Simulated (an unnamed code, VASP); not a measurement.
# CaF2 (Fluorite) in two plane-wave programs, part 3 of 3

One calculation is typed for both programs; each brings its own data sets and cutoff. How far apart do they land?

VASP 6.6.1 and the unnamed code.

So far: The starting structure; the unnamed code: zone-centre phonons, PBE; VASP: zone-centre phonons, PBE.

## (4) Side by side

Known differences besides the PAW data sets themselves: the cutoff is 420 eV in the unnamed code and 520 eV in VASP; VASP leaves aspherical gradient terms in its spheres out (LASPH is not set), the unnamed code keeps them. Total energies have different zeros and are not compared.

Compared:

```
                                     quantity  unnamed  VASP  difference
                                        ε∞ xx    2.26   2.25     +0.43 %
                                        ε∞ yy    2.26   2.25     +0.43 %
                                        ε∞ zz    2.26   2.25     +0.43 %
Born charge of Ca1 (mean of the diagonal) (e)    2.36   2.36        0.00
 Born charge of F2 (mean of the diagonal) (e)   -1.18  -1.18        0.00
                           mode 4 to 6 (cm⁻¹)   227.2  234.4     -3.04 %
                           mode 7 to 9 (cm⁻¹)   305.0  307.5     -0.80 %
```

## (5) the unnamed code: relaxation of cell and atoms, r2SCAN with rVV10

The relaxed volume is the usual yardstick between codes: its relative difference is about their pressure difference at one cell divided by the bulk modulus. The cell compared in this pair holds 40.74 Å³, against 41.91 Å³ for the pair before.

input.yaml

```yaml
crystal:
  lattice:
    - [0.0, 2.731, 2.731]
    - [2.731, 0.0, 2.731]
    - [2.731, 2.731, 0.0]
  atoms:
    - { symbol: Ca, position: [0.0, 0.0, 0.0] }
    - { symbol: F, position: [0.75, 0.75, 0.75] }
    - { symbol: F, position: [0.25, 0.25, 0.25] }
hamiltonian:
  xc: r2scan
  pseudopotentials: { kind: paw }
  dispersion: rvv10
kpoints:
  mp_grid: { grid: [10, 10, 10] }
scf:
  occupations: { method: gaussian, width: 0.03 }
relax:
  f_tol: 0.01
  max_steps: 60
  cell: { stress_tol: 0.05 }
output:
  forces: true
  stress: true
```

The run is started by

```console
> dft run input.yaml --threads 4 --pin off --max-ram 9216MiB --backend cpu --events-out ev --progress --plain --runs-dir out
```

Numbers of over 12 decimals in the logs are rounded to 6 here.

Output:

```text
[...]
Crystal: 3 atoms, lattice volume = 40.738 Å³
Basis set: ecut = 500 eV, 1037 PW (Γ), exchange–correlation on 128×128×128 points (64 copies of the dense FFT grid, shifted against one another)
Bands: 16, of which v1, the nominal top of the filled ones, is band 12 counted from 1 (11 counted from 0)
Symmetry: 48 space group operations
[...]
k-points: 47 of 1000
[...]
F+E_penalty+E_count = -3446.72963380 eV   max|allowed force component| = 1.966e-17 eV/Å   (the final SCF, on the basis selected at the relaxed cell)
  cell:  # Å, volume = 39.7355 Å³
    - [0, 2.708421, 2.708421]
    - [2.708421, 0, 2.708421]
    - [2.708421, 2.708421, 0]
  atoms:
    - { symbol: Ca, position: [0, 0, 0] }
    - { symbol: F, position: [0.750000, 0.750000, 0.750000] }
    - { symbol: F, position: [0.25, 0.25, 0.25] }
[key lines of the parts left out:]
SCF converged after 5 iterations
Free energy (F): -3446.729634 eV
Fermi energy:    6.964210 eV
P = ⅓ Tr σ = 0.0341 GPa (0.341 kbar)
```

Elapsed: 5.3 s, on 4 threads of Arm Neoverse V2, shared host; peak memory 0.49 GiB; 19 s of CPU time.

## (6) VASP: relaxation of cell and atoms, r2SCAN with rVV10

The same cell, functional, mesh and smearing now go to VASP, with its own data sets and cutoff.

INCAR

```
SYSTEM = CaF2
PREC = Accurate
ENCUT = 520
EDIFF = 1E-07
NELM = 100
ISMEAR = 0
SIGMA = 0.03
LREAL = .FALSE.
ALGO = Normal
METAGGA = R2SCAN
LUSE_VDW = .TRUE.
IVDW_NL = 2
BPARAM = 11.95
CPARAM = 0.0093
LASPH = .TRUE.
NBANDS = 18
LORBIT = 11
LWAVE = .FALSE.
LCHARG = .FALSE.
KPAR = 4
IBRION = 2
NSW = 50
ISIF = 3
EDIFFG = -0.002
```

POSCAR

```
CaF2
1.0
    0.0000000000      2.7310000000      2.7310000000
    2.7310000000      0.0000000000      2.7310000000
    2.7310000000      2.7310000000      0.0000000000
Ca F
1 2
Direct
    0.0000000000      0.0000000000      0.0000000000
    0.7500000000      0.7500000000      0.7500000000
    0.2500000000      0.2500000000      0.2500000000
```

KPOINTS

```
Automatic mesh
0
Gamma
10 10 10
0 0 0
```

Potentials, in the order of the species: Ca_sv and F (PBE family, release 64).

The run is started by

```console
> mpirun -np 4 vasp_std
```

Output:

```text
[banner, memory and clock lines left out]
running    4 mpi-ranks, on    1 nodes
[...]
|                                                                             |
|               ----> ADVICE to this user running VASP <----                  |
|                                                                             |
|     You have switched on vdW-DFT.                                           |
|     This routine was written and supplied by Jiri Klimes. We recommend      |
|     that you carefully read and cite the following publications:            |
|       J. Klimes, D.R. Bowler, A. Michelides                                 |
|          J. Phys.: Cond Matt. 22 022201 (2010)                              |
|       J. Klimes, D.R. Bowler, A. Michelides                                 |
|          Phys. Rev. B. 83, 195131 (2011)                                    |
|     and references therein.                                                 |
|                                                                             |

[...]
Total rVV10 correction in eV:      0.7536434    24.0018664
Total rVV10 correction in eV:      0.7536434    24.0018664
Total rVV10 correction in eV:      0.7536434    24.0018664
Total rVV10 correction in eV:      0.7536434    24.0018664
DAV:   2    -0.251939563904E+02   -0.36189E-08   -0.23394E-09   846   0.395E-04
Total rVV10 correction in eV:      0.7536429    24.0018664
Total rVV10 correction in eV:      0.7536429    24.0018664
Total rVV10 correction in eV:      0.7536429    24.0018664
Total rVV10 correction in eV:      0.7536429    24.0018664
Total rVV10 correction in eV:      0.7536432    24.0018664
Total rVV10 correction in eV:      0.7536432    24.0018664
Total rVV10 correction in eV:      0.7536432    24.0018664
Total rVV10 correction in eV:      0.7536432    24.0018664
  10 F= -.25193956E+02 E0= -.25193956E+02  d E =-.222358E-07
[... from here on, the cycles between the ionic steps are left out ...]
  11 F= -.25193956E+02 E0= -.25193956E+02  d E =-.559867E-07
  12 F= -.25193956E+02 E0= -.25193956E+02  d E =-.105792E-06
  13 F= -.25193957E+02 E0= -.25193957E+02  d E =-.199117E-06
  14 F= -.25193957E+02 E0= -.25193957E+02  d E =-.325050E-06
  15 F= -.25193957E+02 E0= -.25193957E+02  d E =-.557934E-06
[...]
reached required accuracy - stopping structural energy minimisation
```

From OUTCAR (step 6):

```text
  Total       -0.0035491     -0.0035491     -0.0035491      0.0000000      0.0000000      0.0000000
  in kB       -0.1419963     -0.1419963     -0.1419963      0.0000000      0.0000000      0.0000000
  external PRESSURE =      -0.1419963 kB  Pullay stress =       0.0000000 kB

 POSITION                                       TOTAL-FORCE (eV/Angst)
 -----------------------------------------------------------------------------------
      2.71544     -0.00000      2.71544         0.000000      0.000000     -0.000000
      4.07316      4.07316      4.07316         0.000000      0.000000      0.000000
      1.35772      1.35772      1.35772        -0.000000     -0.000000     -0.000000
 -----------------------------------------------------------------------------------
    total drift:                                0.000000     -0.000000      0.000000

  FREE ENERGIE OF THE ION-ELECTRON SYSTEM (eV)
  ---------------------------------------------------
  free  energy   TOTEN  =       -25.1939569261 eV

  energy  without entropy=      -25.1939569261  energy(sigma->0) =      -25.19395693

 reached required accuracy - stopping structural energy minimisation

[... 1 part as in an earlier step ...]

[... 2 further parts left out ...]
[key lines of the parts left out:]
E-fermi :  -1.3102
```

## (7) Comparison

What differs besides the data sets and the points named for the pairs above, as far as they apply: VASP keeps PBE cores, the unnamed code makes them for the functional; both relaxations stop at a tolerance, which leaves soft axes loose, and VASP keeps its plane-wave basis; the cutoff is 500 eV in the unnamed code and 520 eV in VASP; the unnamed code adds a Pulay correction to the stress that steers its cell, VASP none. Total energies have different zeros and are not compared.

The two programs side by side:

```
                                         quantity  unnamed  VASP  difference
                                      volume (Å³)   39.74  40.05     -0.77 %
edge a after relaxation, in the typed setting (Å)   3.830  3.840     -0.26 %
```

The walks stopped with 0.03 GPa left in the unnamed code and -0.01 GPa in VASP; each walk ends within a tolerance, so the volume difference is uncertain by about these residues over the bulk modulus, most in soft cells.

## (8) Results

```yaml
difference_in_mode_4_to_6_zone_centre_phonons_pbe: -3.0 %
difference_in_volume_relaxation_of_cell_and_atoms_r2scan_with_rvv10: -0.77 %
```

In words: The difference in mode 4 to 6 is -3.0 % (zone-centre phonons, PBE), at about the 3 % picked in this series as the mark of a large difference. How closely two codes agree says nothing of how well the functional describes the real material.

[Lines on the potential files, build, host, timing and source positions are cut from VASP's logs without a mark.]

[Logs are printed without paths, hosts, clocks, repeated set-up lines and the standing remarks that a program may print on its own settings, such as how far it seeks lower states.]

[Hosts, paths, dates, database ids (printed as entryN), source tags and the programs' standing remarks are cut or masked in the printed files.]
